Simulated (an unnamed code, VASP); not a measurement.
# RbCl in two plane-wave programs, part 2 of 2

Wanted: the spread between two codes on one cell, functional and k mesh. The cell is taken from a series of VASP runs on this material, whose earlier steps may have relaxed, scaled or displaced it; both programs get it as it stands.

VASP 6.6.1 and the unnamed code.

So far. Step 4 (Comparison): Among the levels compared at these points, filled levels agree within 7 meV and empty ones within 20 meV.

### Step 5. VASP: band structure, HSE06, spin-orbit coupling

Level of this step: HSE06, spin-orbit coupling; plane waves and PAW (Rb_sv, Cl) (VASP).

Levels along a path test the potential and the projectors away from the mesh points.

The run reads the wave functions of an earlier VASP run, which isn't shown here.

INCAR

```
SYSTEM = RbCl
PREC = Accurate
ENCUT = 350
EDIFF = 1E-06
NELM = 100
ISMEAR = 0
SIGMA = 0.03
LREAL = .FALSE.
ALGO = Normal
LHFCALC = .TRUE.
AEXX = 0.25
GGA = PE
HFSCREEN = 0.2
LASPH = .TRUE.
LNONCOLLINEAR = .TRUE.
MAGMOM = 0 0 0 0 0 0
NBANDS = 28
GGA_COMPAT = .FALSE.
LSORBIT = .TRUE.
PRECFOCK = Fast
LORBIT = 11
LWAVE = .FALSE.
LCHARG = .FALSE.
KPAR = 4
```

POSCAR

```
RbCl
1.0
    0.0000000000      3.2895000000      3.2895000000
    3.2895000000      0.0000000000      3.2895000000
    3.2895000000      3.2895000000      0.0000000000
Rb Cl
1 1
Direct
    0.0000000000      0.0000000000      0.0000000000
    0.5000000000      0.5000000000      0.5000000000
```

KPOINTS

```
Automatic mesh
0
Gamma
4 4 4
0 0 0
```

KPOINTS_OPT

```
Line mode
10
Line-mode
Reciprocal
  0.00000000   0.00000000   0.00000000 GAMMA
  0.50000000   0.00000000   0.50000000 X

  0.50000000   0.00000000   0.50000000 X
  0.50000000   0.25000000   0.75000000 W

  0.50000000   0.25000000   0.75000000 W
  0.37500000   0.37500000   0.75000000 K

  0.37500000   0.37500000   0.75000000 K
  0.00000000   0.00000000   0.00000000 GAMMA

  0.00000000   0.00000000   0.00000000 GAMMA
  0.50000000   0.50000000   0.50000000 L

  0.50000000   0.50000000   0.50000000 L
  0.62500000   0.25000000   0.62500000 U

  0.62500000   0.25000000   0.62500000 U
  0.50000000   0.25000000   0.75000000 W

  0.50000000   0.25000000   0.75000000 W
  0.50000000   0.50000000   0.50000000 L

  0.50000000   0.50000000   0.50000000 L
  0.37500000   0.37500000   0.75000000 K

  0.62500000   0.25000000   0.62500000 U
  0.50000000   0.00000000   0.50000000 X
```

PAW data sets: Rb_sv and Cl (PBE family, release 64).

On the command line:

```bash
> mpirun -np 4 vasp_ncl
```

Numbers of over 12 decimals in the logs are rounded to 6 here.

What it wrote:

```text
[banner, memory and clock lines left out]
running    4 mpi-ranks, on    1 nodes
[...]
LDA part: xc-table for (Slater+PW92), standard interpolation
 found WAVECAR, reading the header
 POSCAR, INCAR and KPOINTS ok, starting setup
[...]
reading WAVECAR
 the WAVECAR file was read successfully
 initial charge from wavefunction
 entering main loop
       N       E                     dE             d eps       ncg     rms          rms(c)
DAV:   1    -0.778601763989E+01   -0.77860E+01   -0.45136E-01   480   0.550E+00    0.146E+00
DAV:   2    -0.778635509873E+01   -0.33746E-03   -0.22863E-02   564   0.883E-01    0.105E+00
DAV:   3    -0.778250885292E+01    0.38462E-02   -0.53420E-03   564   0.409E-01    0.667E-01
DAV:   4    -0.778203328898E+01    0.47556E-03   -0.13026E-03   556   0.206E-01    0.429E-01
[...]
DAV:  10    -0.778192010920E+01   -0.19227E-05   -0.11321E-06   416   0.864E-03    0.151E-02
DAV:  11    -0.778192123750E+01   -0.11283E-05   -0.57088E-07   388   0.636E-03    0.899E-03
DAV:  12    -0.778192184076E+01   -0.60326E-06   -0.26326E-07   340   0.426E-03
   1 F= -.77819218E+01 E0= -.77819218E+01  d E =-.158700E-11  mag=     0.0000     0.0000     0.0000
 Start KPOINTS_OPT (optional k-point list driver)
k-point batch [1-8\100]
       N       E                     dE             ncg
DAV:   1    -0.604961099243E+03   -0.15382E+04      448
DAV:   2    -0.131359529281E+04   -0.70863E+03      576
DAV:   3    -0.139451200957E+04   -0.80917E+02      652
DAV:   4    -0.139659741196E+04   -0.20854E+01      580
DAV:   5    -0.139664318945E+04   -0.45777E-01      588
DAV:   6    -0.139664415096E+04   -0.96151E-03      612
DAV:   7    -0.139664417045E+04   -0.19491E-04      588
DAV:   8    -0.139664417074E+04   -0.28754E-06      416
[...]
k-point batch [97-100\100]
       N       E                     dE             ncg
DAV:   1     0.125477801297E+04   -0.19696E+04      224
DAV:   2     0.922219061301E+03   -0.33256E+03      276
DAV:   3     0.887458216615E+03   -0.34761E+02      336
DAV:   4     0.886576608302E+03   -0.88161E+00      296
DAV:   5     0.886553536876E+03   -0.23071E-01      328
DAV:   6     0.886553007656E+03   -0.52922E-03      312
DAV:   7     0.886552998983E+03   -0.86728E-05      328
DAV:   8     0.886552998899E+03   -0.83785E-07      216
```

OUTCAR, selected parts (step 5):

```text
 POSITION                                       TOTAL-FORCE (eV/Angst)
 -----------------------------------------------------------------------------------
      0.00000      0.00000      0.00000         0.000000      0.000000      0.000000
      3.28950      3.28950      3.28950         0.000000      0.000000     -0.000000
 -----------------------------------------------------------------------------------
    total drift:                               -0.000000      0.000000      0.000000

  FREE ENERGIE OF THE ION-ELECTRON SYSTEM (eV)
  ---------------------------------------------------
  free  energy   TOTEN  =        -7.7819218408 eV

  energy  without entropy=       -7.7819218408  energy(sigma->0) =       -7.78192184

 magnetization (x)
# of ion       s       p       d       tot
------------------------------------------
    1       -0.000   0.000   0.000  -0.000
    2        0.000  -0.000   0.000  -0.000
--------------------------------------------------
tot          0.000  -0.000   0.000  -0.000

 magnetization (y)
# of ion       s       p       d       tot
------------------------------------------
    1       -0.000   0.000   0.000  -0.000
    2       -0.000   0.000   0.000  -0.000
--------------------------------------------------
tot         -0.000   0.000   0.000  -0.000

 magnetization (z)
# of ion       s       p       d       tot
------------------------------------------
    1       -0.000   0.000   0.000  -0.000
    2       -0.000   0.000   0.000   0.000
--------------------------------------------------
tot         -0.000   0.000   0.000  -0.000

[... 1 part as in an earlier step ...]

[... 2 further parts left out ...]
[key lines of the parts left out:]
E-fermi :  -2.6934
```

The k-mesh is coarse for exact exchange; levels may shift by about 0.1 eV on a finer one.

### Step 6. The unnamed code: band structure, HSE06, spin-orbit coupling

The same cell, functional, mesh and smearing now go to the unnamed code, which takes its cutoff from its data sets.

The cell is taken from a series of VASP runs on this material, whose earlier steps may have relaxed, scaled or displaced it; both programs get it as it stands.

input.yaml

```yaml
crystal:
  lattice:
    - [0.0, 3.2895, 3.2895]
    - [3.2895, 0.0, 3.2895]
    - [3.2895, 3.2895, 0.0]
  atoms:
    - { symbol: Rb, position: [0.0, 0.0, 0.0] }
    - { symbol: Cl, position: [0.5, 0.5, 0.5] }
hamiltonian:
  xc: { exchange: pbe, correlation: pbe, exx: { coeff: 0.25, omega: 0.2 } }
  pseudopotentials: { kind: paw_fr }
magnetization:
  noncollinear: true
  spin_orbit: true
kpoints:
  mp_grid: { grid: [4, 4, 4] }
  band_path:
    path:
      - [0.0, 0.0, 0.0]
      - [0.5, 0.0, 0.5]
      - [0.5, 0.22222, 0.72222]
      - [0.40278, 0.34722, 0.75]
      - [0.125, 0.125, 0.25]
      - [0.27778, 0.27778, 0.27778]
      - [0.55556, 0.38889, 0.55556]
      - [0.58333, 0.25, 0.66667]
      - [0.5, 0.30556, 0.69444]
      - [0.48611, 0.48611, 0.52778]
      - [0.625, 0.25, 0.625]
      - [0.5, 0.0, 0.5]
    npoints: 1
scf:
  occupations: { method: gaussian, width: 0.03 }
  n_extra_bands: 14
output:
  forces: true
  stress: true
  eigenvalues: true
```

On the command line:

```bash
> dft run input.yaml --threads 4 --pin off --max-ram 9216MiB --backend cpu --events-out ev --progress --plain --runs-dir out
```

What it wrote:

```text
[...]
non-collinear run that drives no moment, with spin-orbit: no starting moment large enough to seed its density (crystal.atoms[].spin), no starting occupations that ask for one, no magnetisation constraint and no magnetic field, so the semilocal B_xc is pinned to zero
Crystal: 2 atoms, lattice volume = 71.190 Å³
[...]
k-point 0: bands = [... 12 lower, 0.0598, 0.0598, 0.0598, 0.0598, 6.3349, 6.3349, 9.4373, 9.4373, ... 10 higher]
  k-point 1: bands = [... 12 lower, -0.2009, -0.2009, -0.1262, -0.1262, 7.6198, 7.6198, 9.1635, 9.1635, ... 10 higher]
  k-point 2: bands = [... 12 lower, -0.3743, -0.3743, -0.3007, -0.3007, 9.0780, 9.0780, 9.4099, 9.4099, ... 10 higher]
  k-point 7: bands = [... 12 lower, -0.2374, -0.2374, -0.2167, -0.2167, 9.0472, 9.0472, 9.0525, 9.0525, ... 10 higher]
[key lines of the parts left out:]
Magnetization: |M| = 0.0000 μB,  M = (+0.0000, +0.0000, +0.0000) μB
Free energy (F): -4353.140956 eV
Fermi energy:    3.197403 eV
P = ⅓ Tr σ = 0.6015 GPa (6.015 kbar)
```

Elapsed: 73 s, on 4 threads of Arm Neoverse V1, shared host; peak memory 1.2 GiB.

### Step 7. Differences

What differs besides the data sets and the points named for the pairs above, as far as they apply: spin-orbit coupling enters by fully relativistic files in the unnamed code and inside the spheres in VASP. Total energies have different zeros and are not compared.

Compared:

```
                     quantity  unnamed  VASP  difference
gap over the path points (eV)   6.275  6.272      +0.003
```

Levels at points of the path, from each program's valence-band top (eV; 8 filled, then empty):

```
k (reciprocal lattice)                                                                          unnamed                                                                             VASP
     0.000 0.000 0.000        -8.13 -8.13 -0.14 -0.14 0.00 0.00 0.00 0.00 6.28 6.28 9.38 9.38 9.38 9.38        -8.13 -8.13 -0.14 -0.14 0.00 0.00 0.00 0.00 6.27 6.27 9.38 9.38 9.38 9.38
     0.500 0.000 0.500  -8.25 -8.25 -0.39 -0.39 -0.21 -0.21 -0.10 -0.10 7.47 7.47 9.49 9.49 11.06 11.06  -8.24 -8.24 -0.39 -0.39 -0.21 -0.21 -0.10 -0.10 7.47 7.47 9.50 9.50 11.06 11.06
     0.500 0.222 0.722  -8.18 -8.18 -0.51 -0.51 -0.31 -0.31 -0.26 -0.26 8.70 8.70 9.29 9.29 10.66 10.66  -8.18 -8.18 -0.51 -0.51 -0.31 -0.31 -0.27 -0.27 8.70 8.70 9.29 9.29 10.67 10.67
     0.403 0.347 0.750  -8.20 -8.20 -0.49 -0.49 -0.34 -0.34 -0.26 -0.26 8.28 8.28 9.97 9.97 10.53 10.53  -8.20 -8.20 -0.49 -0.49 -0.34 -0.34 -0.26 -0.26 8.28 8.28 9.97 9.97 10.53 10.53
     0.125 0.125 0.250    -8.12 -8.12 -0.43 -0.43 -0.21 -0.21 -0.08 -0.08 7.16 7.16 9.01 9.01 9.77 9.77    -8.12 -8.12 -0.44 -0.44 -0.21 -0.21 -0.08 -0.08 7.15 7.15 9.02 9.02 9.77 9.77
     0.278 0.278 0.278  -8.12 -8.12 -0.62 -0.62 -0.29 -0.29 -0.22 -0.22 7.80 7.80 9.11 9.11 10.35 10.35  -8.12 -8.12 -0.62 -0.62 -0.29 -0.29 -0.22 -0.22 7.79 7.79 9.11 9.11 10.36 10.36
     0.556 0.389 0.556  -8.15 -8.15 -0.80 -0.80 -0.40 -0.40 -0.33 -0.33 8.97 8.97 9.33 9.33 11.36 11.36  -8.15 -8.15 -0.80 -0.80 -0.40 -0.40 -0.33 -0.33 8.97 8.97 9.33 9.33 11.36 11.36
     0.583 0.250 0.667  -8.19 -8.19 -0.49 -0.49 -0.33 -0.33 -0.26 -0.26 8.33 8.33 9.87 9.87 10.54 10.54  -8.19 -8.19 -0.49 -0.49 -0.34 -0.34 -0.26 -0.26 8.33 8.33 9.87 9.87 10.55 10.55
     0.500 0.306 0.694  -8.17 -8.17 -0.56 -0.56 -0.32 -0.32 -0.28 -0.28 9.00 9.00 9.04 9.04 10.94 10.94  -8.17 -8.17 -0.57 -0.57 -0.32 -0.32 -0.28 -0.28 9.00 9.00 9.04 9.04 10.96 10.96
     0.486 0.486 0.528  -8.12 -8.12 -0.93 -0.93 -0.43 -0.43 -0.36 -0.36 9.02 9.02 9.35 9.35 11.67 11.67  -8.12 -8.12 -0.93 -0.93 -0.43 -0.43 -0.36 -0.36 9.02 9.02 9.34 9.34 11.67 11.67
```

Among the levels compared at these points, filled levels agree within 2 meV and empty ones within 20 meV.

### Step 8. Summary of results

```
difference in gap over the path points (band structure, PBE0)                       : 0.0031 eV
difference in gap over the path points (band structure, HSE06, spin-orbit coupling) : 0.0032 eV
```

The difference in gap over the path points is 0.0032 eV (band structure, HSE06, spin-orbit coupling), within the 0.08 eV picked in this series as the mark of a large difference. How closely two codes agree says nothing of how well the functional describes the real material.

[Lines on the potential files, build, host, timing and source positions are cut from VASP's logs without a mark.]

[Logs are printed without paths, hosts, clocks, repeated set-up lines and the standing remarks that a program may print on its own settings, such as how far it seeks lower states.]

[Hosts, paths, dates, database ids (printed as entryN), source tags and the programs' standing remarks are cut or masked in the printed files.]
